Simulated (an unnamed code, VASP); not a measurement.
# TlBi2 in VASP and in the unnamed code

```xyz
3
Lattice="5.5689 0.0000 0.0000 -2.7845 4.8228 0.0000 0.0000 0.0000 3.3103" Properties=species:S:1:pos:R:3 pbc="T T T"
Tl    0.0000    0.0000    0.0000
Bi    2.7845    1.6076    1.6552
Bi    0.0000    3.2152    1.6552
```

Alike in both runs: functional LDA; k mesh 6 × 6 × 8; no spin polarisation.

The unnamed code relaxed the structure, and its values are those at the end. VASP's run is a single point on that final structure, the one shown.

```csv
,VASP,unnamed code
version,VASP 6.6.1,unnamed code
potentials or method,"VASP PAW LDA potentials, release 64 (Tl_d, Bi_d)","plane waves, PAW"
plane-wave cutoff (eV),520,420
occupations,"methfessel-paxton of order 1, width 0.15 eV","cold, width 0.15 eV"
valence electrons in the cell,43,43
```

VASP gave:

```
pressure (GPa) : 0.1
```

Problem. Which values does the unnamed code return?

Solution. Pressure (GPa): 0.0.

LDA's correlation is that of Perdew and Zunger in VASP and of Perdew and Wang (1992) in the unnamed code.

Neither program's run includes spin-orbit coupling.
